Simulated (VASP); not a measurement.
# Settings for PbS: electric field gradients

PbS, Cmcm (no. 63), 4 atoms in the cell. LDA, electric field gradients; PAW potentials Pb_d, S (LDA set). VASP 6.6.1.

Wanted: Vzz within 1 %; asymmetry within 0.03.

POSCAR:
```
PbS
1.0
    2.0799526950     -5.9912968650      0.0000000000
    2.0799526950      5.9912968650      0.0000000000
    0.0000000000      0.0000000000      4.2793209400
Pb S
2 2
Direct
    0.1305633500      0.8694366500      0.2500000000
    0.8694366500      0.1305633500      0.7500000000
    0.3547970900      0.6452029100      0.2500000000
    0.6452029100      0.3547970900      0.7500000000
```

The series start from ENCUT (eV): 400; k mesh: 5 × 5 × 5; EDIFF (eV): 1e-7; PREC: Accurate; LREAL: no; ALGO: Normal. Each series keeps the choices made before it, and each single choice may use up half of a tolerance.

## ENCUT (eV)

| ENCUT (eV) | Vzz, largest deviation against the largest value | Asymmetry, largest deviation | SCF iterations | Time (s) |
|---|---|---|---|---|
| 300 | 0.03 % | 0.003 | 14 | 5.9 |
| 350 | 0.0084 % | 0.008 | 14 | 9.3 |
| 400 | 0.0053 % | 0.001 | 14 | 10 |
| 450 | 0.00088 % | 0.001 | 14 | 12 |
| 550 | 0.0013 % | 0.001 | 14 | 19 |
| 650 (reference) | 0 % | 0.000 | 14 | 24 |

Chosen: 300, the loosest value from which every tighter one stays within half of the tolerance.

## k mesh

| k mesh | Vzz, largest deviation against the largest value | Asymmetry, largest deviation | SCF iterations | Time (s) |
|---|---|---|---|---|
| 2 × 2 × 2 | 39 % | 0.272 | 14 | 3.1 |
| 3 × 3 × 3 | 5.6 % | 0.295 | 14 | 3.1 |
| 4 × 4 × 3 | 3.9 % | 0.087 | 14 | 3.8 |
| 4 × 4 × 4 | 1.6 % | 0.179 | 14 | 4.8 |
| 5 × 5 × 5 | 0.41 % | 0.017 | 14 | 5.9 |
| 7 × 7 × 6 | 0.51 % | 0.130 | 14 | 11 |
| 8 × 8 × 7 (reference) | 0 % | 0.000 | 14 | 13 |

Chosen: 8 × 8 × 7; the next looser run is off by more than half of the tolerance, so convergence isn't shown beyond this value.

## EDIFF (eV)

| EDIFF (eV) | Vzz, largest deviation against the largest value | Asymmetry, largest deviation | SCF iterations | Time (s) |
|---|---|---|---|---|
| 0.0001 | 0.12 % | 0.004 | 10 | 10 |
| 1e-5 | 0.11 % | 0.001 | 11 | 11 |
| 1e-6 | 0.0022 % | 0.000 | 13 | 12 |
| 1e-7 | 0.0031 % | 0.000 | 14 | 13 |
| 1e-8 (reference) | 0 % | 0.000 | 16 | 15 |

Chosen: 0.0001.

## PREC

| PREC | Vzz, largest deviation against the largest value | Asymmetry, largest deviation | SCF iterations | Time (s) |
|---|---|---|---|---|
| Accurate | 0 % | 0.000 | 10 | 10 |
| Normal | 0.019 % | 0.011 | 10 | 7.3 |

Chosen: Normal, the fastest of those that stay within half of the tolerance.

## LREAL

| LREAL | Vzz, largest deviation against the largest value | Asymmetry, largest deviation | SCF iterations | Time (s) |
|---|---|---|---|---|
| no | 0 % | 0.000 | 10 | 7.3 |
| Auto | 0.0018 % | 0.000 | 10 | 9.1 |

Chosen: no; no other choice that stays within half of the tolerance saves 30 % of the time.

## ALGO

| ALGO | Vzz, largest deviation against the largest value | Asymmetry, largest deviation | SCF iterations | Time (s) |
|---|---|---|---|---|
| Normal | 0 % | 0.000 | 10 | 7.3 |
| Fast | 0.075 % | 0.032 | 14 | 9.9 |
| All | 0.042 % | 0.010 | 14 | 9.3 |

Chosen: Normal.

All of these runs have EDIFF = 0.0001, as chosen above.

## All choices together

| Input | Vzz, largest deviation against the largest value | Asymmetry, largest deviation | Time (s) |
|---|---|---|---|
| defaults, on a 4 × 4 × 4 mesh (naive) | 1.6 % | 0.473 | 2.8 |
| chosen settings | 0.11 % | 0.013 | 7.3 |
| reference settings throughout | 0 % | 0.000 | 67 |

The chosen settings stay within the tolerance of the reference run, but the reference itself isn't shown to be converged in: k mesh.

Values of the reference run: Vzz: -226.5, -226.5, -4.298, -4.298 V/A^2; Asymmetry: 0.114, 0.114, 0.525, 0.525.

## The input

INCAR:
```
SYSTEM = PbS
  GGA = CA
  PREC = Normal
  ENCUT = 300
  EDIFF = 1E-4
  LREAL = .FALSE.
  LASPH = .TRUE.
  ALGO = Normal
  NELM = 120
  LWAVE = .FALSE.
  LCHARG = .FALSE.
  ISMEAR = 0
  SIGMA = 0.02
  LEFG = .TRUE.
  QUAD_EFG = 0 -67.8
  KPAR = 4
```

KPOINTS:
```
Automatic mesh
0
Gamma
  8 8 7
  0 0 0
```

Commands:
```
cat potpaw_LDA.64/Pb_d/POTCAR potpaw_LDA.64/S/POTCAR > POTCAR
mpirun -np 4 vasp_std > vasp.out
```

Limits: At EDIFF = 0.0001 other algorithms end up to 1.1 times the tolerance apart, so this threshold passes by luck, and a tighter one is safer.

The chosen input took VASP 6.6.1 7.3 s on 4 cores (Intel Xeon Platinum 8559C (Emerald Rapids)), a shared host.

## An input that fails: one k point for a small cell

It runs to its end, but against the unchanged starting input it is off by 65 % in the Vzz, 0.490 in the asymmetry.

k mesh: 5 × 5 × 5 becomes 1 × 1 × 1.

Changes against the starting input:
```
- KPAR = 4
```
